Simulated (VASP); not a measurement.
# SrCuSi (P-6m2) in VASP: notebook, part 2 of 2

VASP 6.6.1. The steps go on from the part before.

### Step 3. Single point, PBEsol (biaxial strain in the a-b plane: -3.0 %)

File INCAR:

```
SYSTEM = SrCuSi
  PREC = Accurate
  ENCUT = 520
  EDIFF = 1E-6
  ISMEAR = 0
  SIGMA = 0.1
  LREAL = .False.
  LASPH = .True.
  NELM = 60
  ALGO = Fast
  ISIF = 2
  LWAVE = .False.
  LCHARG = .False.
  GGA = PS
  NBANDS = 20
```

File KPOINTS:

```
regular mesh
0
Gamma
  12 12 10
  0 0 0
```

File POSCAR:

```
SrCuSi
1.0
    3.9319209230      0.0000000000      0.0000000000
   -1.9659604615      3.4051434050      0.0000000000
    0.0000000000      0.0000000000      4.7019073326
Sr Si Cu
1 1 1
Direct
    0.0000000000      0.0000000000      0.0000000000
    0.6666666667      0.3333333333      0.5000000000
    0.3333333333      0.6666666667      0.5000000000
```

Potentials or basis: VASP PAW PBE potentials, release 64 (Sr_sv, Si, Cu).

Command:

```sh
$ cat potpaw_PBE.64/Sr_sv/POTCAR potpaw_PBE.64/Si/POTCAR potpaw_PBE.64/Cu/POTCAR > POTCAR
$ mpirun -np 1 vasp_std > vasp.out
```

OUTCAR:

```text
SYSTEM = SrCuSi
   PREC = Accurate
   ENCUT = 520
   EDIFF = 1E-6
   ISMEAR = 0
   LREAL = .False.
   LASPH = .True.
   NELM = 60
   ISIF = 2
   GGA = PS

 ion  position               nearest neighbor table
   1  0.000  0.000  0.000-   2 3.27   3 3.27   2 3.27   3 3.27   2 3.27   2 3.27   3 3.27   3 3.27
                             2 3.27   2 3.27   3 3.27   3 3.27
   2  0.667  0.333  0.500-   3 2.27   3 2.27   3 2.27   1 3.27   1 3.27   1 3.27   1 3.27   1 3.27
                             1 3.27
   3  0.333  0.667  0.500-   2 2.27   2 2.27   2 2.27   1 3.27   1 3.27   1 3.27   1 3.27   1 3.27
                             1 3.27

  LATTYP: Found a hexagonal cell.
 ALAT       =     3.9319209230
 C/A-ratio  =     1.1958295766

  Lattice vectors:

 A1 = (   3.9319209230,   0.0000000000,   0.0000000000)
 A2 = (  -1.9659604615,   3.4051434050,   0.0000000000)
 A3 = (   0.0000000000,   0.0000000000,   4.7019073326)

Analysis of symmetry for initial positions (statically):
=====================================================================
 Subroutine PRICEL returns:
 Original cell was already a primitive cell.

 Routine SETGRP: Setting up the symmetry group for a
 hexagonal supercell.

[... 165 lines left out ...]
  ---------------------------------------------------
  free energy    TOTEN  =       -12.86223771 eV

  energy without entropy =      -12.85527047  energy(sigma->0) =      -12.85875409

 E-fermi :   4.6304     XC(G=0): -10.1374

 val. band max:        4.6140963443   @ k =   0.1667   0.0000   0.2000
 cond. band min:       4.6327058047   @ k =   0.2500   0.0833   0.3000
 fundamental gap:      0.0186094604
 Fermi energy:         4.6304090080

 k-point     1 :       0.0000    0.0000    0.0000
  band No.  band energies     occupation
      1     -30.0918      2.00000
      2     -12.1476      2.00000
      3     -12.0560      2.00000
      4     -12.0560      2.00000
      5      -4.4727      2.00000
      6       0.6038      2.00000
[... 541 lines left out ...]
     19      10.6610      0.00000
     20      12.4625      0.00000

 [... further k-points ...]
[... 5 lines left out ...]
  --------------------------------------------------------------------------------------
  -------------------------------------------------------------------------------------
  Total        2.3345748      2.3345748      0.1578421      0.0000000     -0.0000000      0.0000000
  in kB       59.4160986     59.4160986      4.0171616      0.0000000     -0.0000000      0.0000000
  external PRESSURE =      40.9497863 kB  Pullay stress =       0.0000000 kB

 VOLUME and BASIS-vectors are now :
 -----------------------------------------------------------------------------
  energy-cutoff  :      520.00
  volume of cell :       62.95
      direct lattice vectors                 reciprocal lattice vectors
     3.931920923  0.000000000  0.000000000     0.254328614  0.146836694  0.000000000
    -1.965960461  3.405143405  0.000000000     0.000000000  0.293673388  0.000000000
     0.000000000  0.000000000  4.701907333     0.000000000  0.000000000  0.212679649

 POSITION                                       TOTAL-FORCE (eV/Angst)
 -----------------------------------------------------------------------------------
      0.00000      0.00000      0.00000         0.000000      0.000000      0.000000
      1.96596      1.13505      2.35095        -0.000000      0.000000      0.000000
     -0.00000      2.27010      2.35095         0.000000     -0.000000      0.000000
 -----------------------------------------------------------------------------------
    total drift:                                0.000002     -0.000001     -0.000000

  FREE ENERGIE OF THE ION-ELECTRON SYSTEM (eV)
  ---------------------------------------------------
  free  energy   TOTEN  =       -12.8622377144 eV

  energy  without entropy=      -12.8552704727  energy(sigma->0) =      -12.85875409
```

Run time: 2.4 min. Hardware: 1 thread of Intel Xeon 6975P-C (Granite Rapids), shared host; peak memory 0.29 GiB.

Results:

| Item | Value |
| --- | --- |
| Free energy | -12.8622 eV |
| Pressure | 4.1 GPa |
| Band gap on the k mesh | zero (an odd number of electrons rules out a gap without spin polarisation) |

Levels at points of the mesh, in eV from the Fermi level:
```
           k point  band 10  band 11  band 12  band 13  band 14  band 15  band 16  band 17
(0.00, 0.00, 0.00)    -3.16    -0.82     0.63     1.48     1.48     4.07     5.35     5.36
(0.50, 0.00, 0.00)    -3.25    -3.11    -0.43     0.08     1.10     3.47     4.50     4.56
(0.00, 0.00, 0.50)    -3.18    -3.02     2.44     2.44     3.38     3.57     3.57     3.64
(0.50, 0.00, 0.50)    -3.19    -2.97    -0.58    -0.57     0.18     4.14     4.71     6.19
```

Caveat: the cell differs from its parent crystal (biaxial strain in the a-b plane: -3.0 %); the stress differs along the axes, from 0 to 6 GPa; the PAW data sets were made with another functional, which shifts forces and pressure a little.

### Step 4. Single point, PBEsol (biaxial strain in the a-b plane: -1.5 %)

File INCAR:

```
SYSTEM = SrCuSi
  PREC = Accurate
  ENCUT = 520
  EDIFF = 1E-7
  ISMEAR = 0
  SIGMA = 0.1
  LREAL = .FALSE.
  LASPH = .TRUE.
  NELM = 60
  ALGO = Fast
  ISIF = 2
  LWAVE = .FALSE.
  LCHARG = .FALSE.
  GGA = PS
  NBANDS = 20
```

File KPOINTS:

```
regular mesh
0
G
  12 12 10
  0 0 0
```

File POSCAR:

```
SrCuSi
1.0
    3.9927238239      0.0000000000      0.0000000000
   -1.9963619119      3.4578002618      0.0000000000
    0.0000000000      0.0000000000      4.6603384073
Sr Si Cu
1 1 1
Direct
    0.0000000000      0.0000000000      0.0000000000
    0.6666666667      0.3333333333      0.5000000000
    0.3333333333      0.6666666667      0.5000000000
```

Command:

```sh
$ cat potpaw_PBE.64/Sr_sv/POTCAR potpaw_PBE.64/Si/POTCAR potpaw_PBE.64/Cu/POTCAR > POTCAR
$ mpirun -np 1 vasp_std > vasp.out
```

Run time: 2.2 min. Hardware: 1 thread of Intel Xeon 6975P-C (Granite Rapids), shared host; peak memory 0.3 GiB.

The run converged. Its results:

- Free energy: -12.9139 eV
- Pressure: 2.0 GPa
- Band gap on the k mesh: zero (an odd number of electrons rules out a gap without spin polarisation)

Stress tensor (GPa, compression positive):
```
2.84 0.00 0.00
0.00 2.84 0.00
0.00 0.00 0.43
```

Levels at points of the mesh, in eV from the Fermi level:
```
           k point  band 11  band 12  band 13  band 14  band 15  band 16
(0.00, 0.00, 0.00)    -0.64     0.80     1.38     1.38     3.79     5.32
(0.50, 0.00, 0.00)    -3.02    -0.28     0.06     1.18     3.55     4.47
(0.00, 0.00, 0.50)    -2.90     2.32     2.32     3.54     3.54     3.59
(0.50, 0.00, 0.50)    -2.85    -0.58    -0.55     0.24     4.03     4.88
```

Caveat: the cell differs from its parent crystal (biaxial strain in the a-b plane: -1.5 %); the PAW data sets were made with another functional, which shifts forces and pressure a little.

### Step 5. The runs side by side

| cell | further INCAR settings | gap on the mesh (eV) | pressure (GPa) |
| --- | --- | --- | --- |
| a = 3.932, b = 3.932, c = 4.709 Å, angles 90.0, 90.0, 120.0°, 3 atoms | ALGO = Fast; EDIFF = 1e-06; NBANDS = 20 | none | 4.0 |
| a = 3.932, b = 3.932, c = 4.702 Å, angles 90.0, 90.0, 120.0°, 3 atoms | ALGO = Fast; EDIFF = 1e-06; NBANDS = 20 | none | 4.1 |
| a = 3.993, b = 3.993, c = 4.660 Å, angles 90.0, 90.0, 120.0°, 3 atoms | ALGO = Fast; EDIFF = 1e-07; NBANDS = 20 | none | 2.0 |

Alike in all rows: task single point; level PBEsol; potentials or basis VASP PAW PBE potentials, release 64 (Sr_sv, Si, Cu); no spin polarisation; k mesh 12 × 12 × 10; cutoff (eV) 520; smearing gaussian 0.1 eV.

Caveats: the PAW data sets were made with another functional, which shifts forces and pressure a little; the stress differs along the axes, from 0 to 6 GPa (at least some runs).

Total energies depend on the potentials used, so only differences within one code and one set of settings carry meaning.

The gap in the log of VASP goes by the Fermi energy; the results here count the filled bands.